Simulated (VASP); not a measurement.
# LaCuSeO (P4/nmm) in VASP: single point with r2SCAN

Aim: the single point of LaCuSeO with r2SCAN.

Program: VASP 6.6.1. These are calculated values, not measurements. Logs are shortened: lines on timing, memory, paths and dates and some standing lists are left out, and cuts for length are marked.

## Step 1: The cell of the first run

The structure is tetragonal, space group P4/nmm (No. 129). The conventional cell has a = 4.014 Å, b = 4.014 Å, c = 8.683 Å, α = 90.00°, β = 90.00°, γ = 90.00°. Cu (site symmetry -4m2) has 4 Se at 2.49 Å and 4 Cu at 2.84 Å within 3.3 Å. Within 3.1 Å of La (site symmetry 4mm) lie 4 O at 2.35 Å. Se (site symmetry 4mm) has 4 Cu at 2.49 Å and 4 La at 3.28 Å within 3.3 Å. Within 3.1 Å of O (site symmetry -4m2) lie 4 La at 2.35 Å and 4 O at 2.84 Å.

## Step 2: Single point, r2SCAN

POSCAR reads:

```
LaCuSeO
1.0
    4.0140078300      0.0000000000      0.0000000000
    0.0000000000      4.0140078300      0.0000000000
    0.0000000000      0.0000000000      8.6826142100
Cu La Se O
2 2 2 2
Direct
    0.2500000000      0.7500000000      0.5000000000
    0.7500000000      0.2500000000      0.5000000000
    0.2500000000      0.2500000000      0.1398000000
    0.7500000000      0.7500000000      0.8602000000
    0.2500000000      0.2500000000      0.6698000000
    0.7500000000      0.7500000000      0.3302000000
    0.2500000000      0.7500000000      0.0000000000
    0.7500000000      0.2500000000      0.0000000000
```

INCAR.step1 reads:

```
PREC = Accurate
ENCUT = 520
ISMEAR = -1
SIGMA = 0.1
LREAL = F
LASPH = T
NELM = 80
NBANDS = 44
GGA = PE
ALGO = Normal
EDIFF = 1E-4
LWAVE = T
LCHARG = F
```

INCAR.step2 reads:

```
PREC = Accurate
ENCUT = 520
EDIFF = 1E-6
ISMEAR = -1
SIGMA = 0.1
LREAL = F
LASPH = T
NELM = 80
ALGO = Normal
ISIF = 2
LWAVE = F
LCHARG = F
METAGGA = R2SCAN
LMIXTAU = T
NBANDS = 44
ISTART = 1
```

KPOINTS reads:

```
Automatic mesh
0
Gamma
  6 6 3
```

Potentials or basis: VASP PAW PBE potentials, release 64 (Cu, La, Se, O).

Started as:

```
$ cat potpaw_PBE.64/Cu/POTCAR potpaw_PBE.64/La/POTCAR potpaw_PBE.64/Se/POTCAR potpaw_PBE.64/O/POTCAR > POTCAR
$ cp INCAR.step1 INCAR
$ mpirun -np 1 vasp_std > vasp.out
$ cp INCAR.step2 INCAR
$ mpirun -np 1 vasp_std > vasp.out
```

OUTCAR:

```text
PREC = Accurate
   ENCUT = 520
   EDIFF = 1E-6
   ISMEAR = -1
   LREAL = F
   LASPH = T
   NELM = 80
   ISIF = 2
   METAGGA = R2SCAN
   ISTART = 1

 ion  position               nearest neighbor table
   1  0.250  0.750  0.500-   5 2.49   6 2.49   5 2.49   6 2.49
   2  0.750  0.250  0.500-   5 2.49   6 2.49   6 2.49   5 2.49
   3  0.250  0.250  0.140-   7 2.35   8 2.35   7 2.35   8 2.35
   4  0.750  0.750  0.860-   7 2.35   8 2.35   8 2.35   7 2.35
   5  0.250  0.250  0.670-   1 2.49   2 2.49   1 2.49   2 2.49
   6  0.750  0.750  0.330-   1 2.49   2 2.49   2 2.49   1 2.49
   7  0.250  0.750  0.000-   3 2.35   4 2.35   3 2.35   4 2.35
   8  0.750  0.250  0.000-   3 2.35   4 2.35   4 2.35   3 2.35

  LATTYP: Found a simple tetragonal cell.
 ALAT       =     4.0140078300
 C/A-ratio  =     2.1630785434

  Lattice vectors:

 A1 = (   4.0140078300,   0.0000000000,   0.0000000000)
 A2 = (   0.0000000000,   4.0140078300,   0.0000000000)
 A3 = (   0.0000000000,   0.0000000000,   8.6826142100)

Analysis of symmetry for initial positions (statically):
=====================================================================
 Subroutine PRICEL returns:
 Original cell was already a primitive cell.

 Routine SETGRP: Setting up the symmetry group for a
 simple tetragonal supercell.

 Subroutine GETGRP returns: Found 16 space group operations
 (whereof  4 operations were pure point group operations)
 out of a pool of 16 trial point group operations.

The static configuration has the point symmetry C_2h.
 The point group associated with its full space group is D_4h.

Analysis of symmetry for dynamics (positions and initial velocities):
=====================================================================
 Subroutine PRICEL returns:
 Original cell was already a primitive cell.

 Routine SETGRP: Setting up the symmetry group for a
 simple tetragonal supercell.

 Subroutine GETGRP returns: Found 16 space group operations
 (whereof  4 operations were pure point group operations)
 out of a pool of 16 trial point group operations.

The dynamic configuration has the point symmetry C_2h.
 The point group associated with its full space group is D_4h.

 Subroutine INISYM returns: Found 16 space group operations
 (whereof  4 operations are pure point group operations),
 and found     1 'primitive' translations
[... 102 lines left out ...]
   EDIFF  = 0.1E-05   stopping-criterion for ELM
   LREAL  =      F    real-space projection
   EDIFFG = 0.1E-04   stopping-criterion for IOM
   NSW    =      0    number of steps for IOM
   IBRION =     -1    ionic relax: 0-MD 1-quasi-New 2-CG
   NFREE  =      0    steps in history (QN), initial steepest desc. (CG)
   ISIF   =      2    stress and relaxation
   ISYM   =      2    0-nonsym 1-usesym 2-fastsym
   POTIM  = 0.5000    time-step for ionic-motion
   TEBEG  =    0.0;   TEEND  =   0.0 temperature during run
   PSTRESS=    0.0 pullay stress
   NELECT =      68.0000    total number of electrons
   NUPDOWN=      -1.0000    fix difference up-down
   EMIN   =  10.00;   EMAX   =-10.00  energy-range for DOS
   EFERMI =   0.00;   METHOD = LEGACY
   ISMEAR =    -1;   SIGMA  =   0.10  broadening in eV -4-tet -1-fermi 0-gaus
   EFERMI_NEDOS =   21; number of points for ismear=-14 and -15
   IALGO  =     38    algorithm
   IMIX   =      4    mixing-type and parameters
     AMIX     =   0.40;   BMIX     =  1.00
     AMIX_MAG =   1.60;   BMIX_MAG =  1.00
  volume/ion in A,a.u.               =      17.49       118.01
  Fermi-wavevector in a.u.,A,eV,Ry     =   1.287189  2.432434 22.542871  1.656854
  Thomas-Fermi vector in A             =   2.419218
   LORBIT       =      0    0 simple, 1 ext, 2 COOP (PROOUT), +10 PAW based schemes
   METAGGA = R2SCAN    functional components
   LHFCALC =     F    Hartree Fock is set to
   AEXX    =    0.0000 exact exchange contribution
   IVDW    =     0    specifies the selected vdW correction
   LEPSILON=     F    determine dielectric tensor
   LRPA    =     F    only Hartree local field effects (RPA)
 non-spin polarized calculation
  energy-cutoff  :      520.00
  volume of cell :      139.90
 maximum number of plane-waves:      3801
 NGX is ok and might be reduce to    30
   NGX = 15   NGY = 15   NGZ = 33

 number of electron      68.0000003 magnetization

 Free energy of the ion-electron system (eV)
  ---------------------------------------------------
  ext. energy  EPLUGINS =         0.00000000
  ---------------------------------------------------
  free energy    TOTEN  =      -139.63185967 eV

  energy without entropy =     -139.63184579  energy(sigma->0) =     -139.63185273

 E-fermi :   8.3007     XC(G=0): -11.3492

 val. band max:        7.3086764745   @ k =   0.0000   0.0000   0.0000
 cond. band min:       9.1974505321   @ k =   0.0000   0.0000   0.0000
 fundamental gap:      1.8887740576
 Fermi energy:         8.3006799123

 k-point     1 :       0.0000    0.0000    0.0000
  band No.  band energies     occupation
      1     -25.7172      2.00000
      2     -25.4459      2.00000
      3     -13.0654      2.00000
      4     -11.8395      2.00000
      5      -9.1634      2.00000
      6      -9.1634      2.00000
[... 929 lines left out ...]
     43      11.1216      0.00000
     44      11.1216      0.00000

------------------------ aborting loop because EDIFF is reached ----------------------------------------

  FORCE on cell =-STRESS in cart. coord.  units (eV):
  Direction    XX          YY          ZZ          XY          YZ          ZX
  --------------------------------------------------------------------------------------
  -------------------------------------------------------------------------------------
  Total        3.5066240      3.5066240      3.2294958      0.0000000      0.0000000      0.0000000
  in kB       40.1599212     40.1599212     36.9860856      0.0000000      0.0000000      0.0000000
  external PRESSURE =      39.1019760 kB  Pullay stress =       0.0000000 kB

 VOLUME and BASIS-vectors are now :
 -----------------------------------------------------------------------------
  energy-cutoff  :      520.00
  volume of cell :      139.90
      direct lattice vectors                 reciprocal lattice vectors
     4.014007830  0.000000000  0.000000000     0.249127566  0.000000000  0.000000000
     0.000000000  4.014007830  0.000000000     0.000000000  0.249127566  0.000000000
     0.000000000  0.000000000  8.682614210     0.000000000  0.000000000  0.115172686

 POSITION                                       TOTAL-FORCE (eV/Angst)
 -----------------------------------------------------------------------------------
      1.00350      3.01051      4.34131         0.000000      0.000000      0.000000
      3.01051      1.00350      4.34131        -0.000000     -0.000000      0.000000
      1.00350      1.00350      1.21383        -0.000000     -0.000000      0.512596
      3.01051      3.01051      7.46878         0.000000     -0.000000     -0.512596
      1.00350      1.00350      5.81561        -0.000000     -0.000000     -0.036728
      3.01051      3.01051      2.86700        -0.000000     -0.000000      0.036728
      1.00350      3.01051      0.00000        -0.000000     -0.000000     -0.000000
      3.01051      1.00350      0.00000         0.000000     -0.000000      0.000000
 -----------------------------------------------------------------------------------
    total drift:                                0.000000     -0.000000      0.000000

  FREE ENERGIE OF THE ION-ELECTRON SYSTEM (eV)
  ---------------------------------------------------
  free  energy   TOTEN  =      -139.6318596719 eV

  energy  without entropy=     -139.6318457908  energy(sigma->0) =     -139.63185273
```

OUTCAR.step1:

```text
PREC = Accurate
   ENCUT = 520
   ISMEAR = -1
   LREAL = F
   LASPH = T
[... 1179 lines left out ...]
      1.00350      1.00350      5.81561        -0.000000     -0.000000      0.157574
      3.01051      3.01051      2.86700         0.000000      0.000000     -0.157574
      1.00350      3.01051      0.00000        -0.000000     -0.000000      0.000000
      3.01051      1.00350      0.00000         0.000000      0.000000      0.000000
 -----------------------------------------------------------------------------------
    total drift:                                0.000000     -0.000000      0.000000

  FREE ENERGIE OF THE ION-ELECTRON SYSTEM (eV)
  ---------------------------------------------------
  free  energy   TOTEN  =       -50.2581598962 eV

  energy  without entropy=      -50.2580924881  energy(sigma->0) =      -50.25812619
```

OSZICAR.step1:

```text
N       E                     dE             d eps       ncg     rms          rms(c)
DAV:   1     0.773526610315E+03    0.77353E+03   -0.26477E+04  1768   0.236E+03
DAV:   2     0.162036122732E+03   -0.61149E+03   -0.57417E+03  2072   0.434E+02
DAV:   3    -0.277129687594E+02   -0.18975E+03   -0.18165E+03  2756   0.246E+02
[... 13 lines left out ...]
DAV:  17    -0.502656791051E+02    0.11341E-02   -0.93147E-03  3372   0.142E+00    0.780E-01
DAV:  18    -0.502583426537E+02    0.73365E-02   -0.24308E-02  3040   0.113E+00    0.239E-01
DAV:  19    -0.502589945329E+02   -0.65188E-03   -0.30847E-02  3336   0.108E+00    0.267E-01
DAV:  20    -0.502585504950E+02    0.44404E-03   -0.28496E-03  3072   0.363E-01    0.193E-01
DAV:  21    -0.502581529353E+02    0.39756E-03   -0.24445E-03  3224   0.374E-01    0.714E-02
DAV:  22    -0.502581598962E+02   -0.69609E-05   -0.13540E-04  1600   0.958E-02
   1 F= -.50258160E+02 E0= -.50258126E+02  d E =-.674081E-04
```

It took 13 min on 1 thread of AMD EPYC 7R43 (Zen 3), shared host; peak memory 0.31 GiB.

Results:

* Free energy: -139.6319 eV
* Pressure: 3.9 GPa
* Largest force: 0.513 eV/Å
* Band gap on the k mesh: 1.89 eV

Forces in eV/Å, atoms in the order of the input:
```
Cu   0.000  0.000  0.000
Cu   0.000  0.000  0.000
La   0.000  0.000  0.513
La   0.000  0.000 -0.513
Se   0.000  0.000 -0.037
Se   0.000  0.000  0.037
O    0.000  0.000  0.000
O    0.000  0.000  0.000
```

Stress tensor (GPa, compression positive):
```
4.02 0.00 0.00
0.00 4.02 0.00
0.00 0.00 3.70
```

Levels at points of the mesh, in eV from the valence-band top:
```tsv
k point	band 30	band 31	band 32	band 33	band 34	band 35	band 36	band 37	band 38	band 39
(0.00, 0.00, 0.00)	-1.60	-1.42	-0.58	0.00	0.00	1.89	2.21	2.49	2.60	3.40
(0.50, 0.00, 0.00)	-2.22	-0.91	-0.91	-0.75	-0.75	2.52	2.52	2.84	2.84	3.58
(0.50, 0.50, 0.00)	-2.00	-1.99	-1.99	-1.27	-1.27	2.73	2.73	3.21	3.21	3.65
```

Caveat: the cell stands under pressure; the PAW data sets were made with another functional, which shifts forces and pressure a little; spin-orbit coupling is left out, which moves the levels of the heavy elements. A k mesh can miss the band edges.
